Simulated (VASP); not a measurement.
# A slab model of the (0 0 1) face of TiS2, part 2 of 2

Wanted: how the (0 0 1) face of TiS2 relaxes, and what it costs to take an electron out. The start is a cell from a database of measured crystal structures.

VASP 6.6.1, plane waves and PAW; the level of theory is named at each step.

So far. Step 4 (Vacuum level and density of states): The vacuum level lies 5.78 eV above the Fermi level at the upper face; both faces agree, as the slab has next to no dipole. Step 5 (The slab in a field, field -0.2): Energy at zero smearing: -39.52894 eV.

The database entry behind the starting cell is an old determination (1949), so it need not match the best structure at ambient conditions.

**6. The slab in a field, field -0.1 (continued)**

The planar average of the electrostatic potential oscillates, so the rows of the table below give means over windows of 1 Å about each position, cut where the curve ends. Its maxima inside the range that stand out by 2 % of the span (Å: eV): 5.2: 5.61, 8.4: -3.28, 9.4: -3.26, 12.1: 5.42, 14.7: -3.27, 15.8: -3.23. Its minima: 0.7: 5.20, 7.5: -11.9, 8.9: -3.76, 10.4: -11.8, 13.9: -11.9, 15.2: -3.74, 16.6: -11.9.

Zero at the Fermi level. Planar average of the electrostatic potential against height; means over each step:

| height (Å) | planar average of the electrostatic potential (eV) |
| --- | --- |
| 0 | 5.74 |
| 1 | 5.24 |
| 2 | 5.32 |
| 3 | 5.42 |
| 4 | 5.52 |
| 5 | 5.60 |
| 6 | 5.13 |
| 7 | -3.86 |
| 8 | -7.34 |
| 9 | -3.53 |
| 10 | -8.56 |
| 11 | -1.50 |
| 12 | 5.22 |
| 13 | 0.946 |
| 14 | -9.50 |
| 15 | -3.62 |
| 16 | -5.90 |
| 17 | -6.40 |
| 18 | 4.83 |
| 19 | 5.88 |
| 20 | 6.02 |
| 21 | 6.12 |
| 22 | 6.22 |
| 23 | 6.31 |

Energy at zero smearing: -39.51968 eV.

**7. The slab in a field, field 0.1**

The input, INCAR:

```
SYSTEM = TiS2
PREC = Normal
ENCUT = 300
EDIFF = 1E-06
NELM = 120
ISMEAR = 0
SIGMA = 0.05
LREAL = .FALSE.
ALGO = Fast
GGA = PE
NBANDS = 22
LORBIT = 11
LWAVE = .FALSE.
LCHARG = .FALSE.
KPAR = 2
IDIPOL = 3
LDIPOL = .TRUE.
DIPOL = 0.5 0.5 0.513
EFIELD = 0.1
LVHAR = .TRUE.
```

The input, POSCAR:

```
TiS2
1.0
    3.4120005726      0.0000000000      0.0000000000
   -1.7060002863      2.9548791736      0.0000000000
    0.0000000000      0.0000000000     23.5425000000
S Ti
4 2
Direct
    0.6666666700      0.3333333300      0.3185727900
    0.3333333300      0.6666666700      0.4395242600
    0.6666666700      0.3333333300      0.5873173448
    0.3333333300      0.6666666700      0.7081886582
    0.0000000000      0.0000000000      0.3790485300
    0.0000000000      0.0000000000      0.6476689774
```

The input, KPOINTS:

```
Automatic mesh
0
Gamma
9 9 1
0 0 0
```

The projector-augmented-wave data sets are S and Ti (PBE family, release 64).

Launch:

```console
$ mpirun -np 2 vasp_std
```

The job ended after 9.2 s (2 MPI ranks of AMD EPYC 9R45, shared host; peak memory 0.27 GiB).

Zero at the Fermi level. Table of planar average of the electrostatic potential by height:

| height (Å) | planar average of the electrostatic potential (eV) |
| --- | --- |
| 0 | 5.37 |
| 1 | 6.33 |
| 2 | 6.23 |
| 3 | 6.13 |
| 4 | 6.03 |
| 5 | 5.92 |
| 6 | 5.46 |
| 7 | -3.73 |
| 8 | -7.18 |
| 9 | -3.72 |
| 10 | -9.57 |
| 11 | -0.284 |
| 12 | 5.41 |
| 13 | 2.50 |
| 14 | -11.5 |
| 15 | -3.55 |
| 16 | -4.60 |
| 17 | -7.70 |
| 18 | 5.06 |
| 19 | 5.62 |
| 20 | 5.54 |
| 21 | 5.45 |
| 22 | 5.35 |
| 23 | 5.25 |

Energy at zero smearing: -39.51973 eV.

**8. Comparing the runs**

Times are for 2 MPI ranks of AMD EPYC 9R45, shared host. Results by setting:

| no. | field | electronic cycles | time | memory (GiB) |
| --- | --- | --- | --- | --- |
| 1 | -0.2 | 29 | 9.8 s | 0.28 |
| 2 | -0.1 | 28 | 9.2 s | 0.27 |
| 3 | 0.1 | 29 | 9.2 s | 0.27 |

The planar average of the electrostatic potential (-0.2) oscillates, so the rows of the table below give means over windows of 1 Å about each position, cut where the curve ends. Its maxima inside the range that stand out by 2 % of the span (Å: eV): 5.4: 5.49, 8.4: -3.28, 9.4: -3.26, 12.1: 5.42, 14.7: -3.27, 15.8: -3.22. Its minima: 0.7: 4.62, 7.5: -11.9, 8.9: -3.76, 10.4: -11.8, 13.9: -11.9, 15.2: -3.74, 16.6: -11.9.

The runs together. The planar average of the electrostatic potential by height; means over each step:

| height (Å) | -0.2 (eV) | -0.1 (eV) | 0.1 (eV) |
| --- | --- | --- | --- |
| 0 | 5.71 | 5.74 | 5.82 |
| 1 | 4.70 | 5.24 | 6.32 |
| 2 | 4.87 | 5.32 | 6.23 |
| 3 | 5.07 | 5.42 | 6.13 |
| 4 | 5.27 | 5.52 | 6.03 |
| 5 | 5.45 | 5.60 | 5.91 |
| 6 | 5.07 | 5.13 | 5.26 |
| 7 | -3.88 | -3.86 | -3.83 |
| 8 | -7.34 | -7.34 | -7.33 |
| 9 | -3.54 | -3.53 | -3.52 |
| 10 | -8.56 | -8.56 | -8.56 |
| 11 | -1.50 | -1.50 | -1.50 |
| 12 | 5.22 | 5.22 | 5.22 |
| 13 | 0.947 | 0.946 | 0.944 |
| 14 | -9.50 | -9.50 | -9.50 |
| 15 | -3.62 | -3.62 | -3.63 |
| 16 | -5.89 | -5.90 | -5.91 |
| 17 | -6.39 | -6.40 | -6.42 |
| 18 | 4.89 | 4.83 | 4.73 |
| 19 | 6.02 | 5.88 | 5.60 |
| 20 | 6.26 | 6.02 | 5.54 |
| 21 | 6.46 | 6.12 | 5.45 |
| 22 | 6.66 | 6.22 | 5.35 |
| 23 | 6.84 | 6.31 | 5.25 |

**9. Putting the energies together**

This step: slab, PBE; plane waves and PAW (VASP 6.6.1).

No new run; the numbers come from the runs before.

Numbers from this step:

```yaml
polarisability_per_area_of_the_slab_or_monolayer: 0.8831 Å
```

VASP counts both for electrons: a positive EFIELD is a field along -c, and a positive dipole, in electrons times A, points along -c. Field, by row:

| EFIELD (eV/Å) | dipole along z (e Å) | energy change (eV) |
| --- | --- | --- |
| -0.2 | -0.1234 | -0.01233 |
| -0.1 | -0.06157 | -0.00307 |
| 0 | 2.51e-4 | 0 |
| 0.1 | 0.06207 | -0.003119 |

The polarisability is the slope of the dipole against the field, as a volume for each unit of area.

**10. Slab, bad settings**

This step: PBE, no spin polarisation; plane waves and PAW (S, Ti) (VASP 6.6.1).

As a lesson, the run is repeated with a fault in its input.

The input, INCAR:

```
SYSTEM = TiS2
PREC = Normal
ENCUT = 300
EDIFF = 1E-06
NELM = 92
ISMEAR = 0
SIGMA = 0.05
LREAL = .FALSE.
ALGO = Damped
GGA = PE
NBANDS = 22
LORBIT = 11
LWAVE = .FALSE.
LCHARG = .FALSE.
KPAR = 2
IDIPOL = 3
LDIPOL = .TRUE.
DIPOL = 0.5 0.5 0.513
LVHAR = .TRUE.
LVACPOTAV = .TRUE.
TIME = 4
```

The input, POSCAR:

```
TiS2
1.0
    3.4120005726      0.0000000000      0.0000000000
   -1.7060002863      2.9548791736      0.0000000000
    0.0000000000      0.0000000000     23.5425000000
S Ti
4 2
Selective dynamics
Direct
    0.6666666700      0.3333333300      0.3185727900  F F F
    0.3333333300      0.6666666700      0.4395242600  F F F
    0.6666666700      0.3333333300      0.5873173448  T T T
    0.3333333300      0.6666666700      0.7081886582  T T T
    0.0000000000      0.0000000000      0.3790485300  F F F
    0.0000000000      0.0000000000      0.6476689774  T T T
```

KPOINTS is that of step 7.

Launch:

```console
$ mpirun -np 2 vasp_std
```

Elapsed: 18 s, on 2 MPI ranks; peak memory 0.31 GiB.

EDIFF was not reached within NELM cycles, so the run counts as unconverged.

The fault in the input: damping step far too long (ALGO = "Damped" and TIME = 4.0). Lower TIME to 0.4 or under.

**11. Summary of results**

```yaml
work_function_of_the_slab: 5.78 eV
polarisability_per_area_of_the_slab_or_monolayer: 0.883 Å
```

In words: The work function is 5.78 eV at both faces. The crystal is layered and no dispersion term is used, so the spacing and binding between its layers, and what hangs on them, are unreliable. The atom that ends on top (S) moved outwards by 0.63 Å. The surface energy came out under 0.02 J/m² against an unrelaxed bulk reference and is left out as unreliable. The cell in the plane was kept as given and was not relaxed here.

[Lines on the potential files, build, host, timing and source positions are cut from VASP's logs without a mark.]

[Logs are printed without paths, hosts, clocks, repeated set-up lines and the standing remarks that a program may print on its own settings, such as how far it seeks lower states.]

[Hosts, paths, dates, database ids (printed as entryN), source tags and the programs' standing remarks are cut or masked in the printed files.]

[In band tables of VASP the shares of atoms and orbitals are scaled to a sum of 1 inside the atoms' spheres.]

[Runs that stopped without an error message from VASP are left out.]
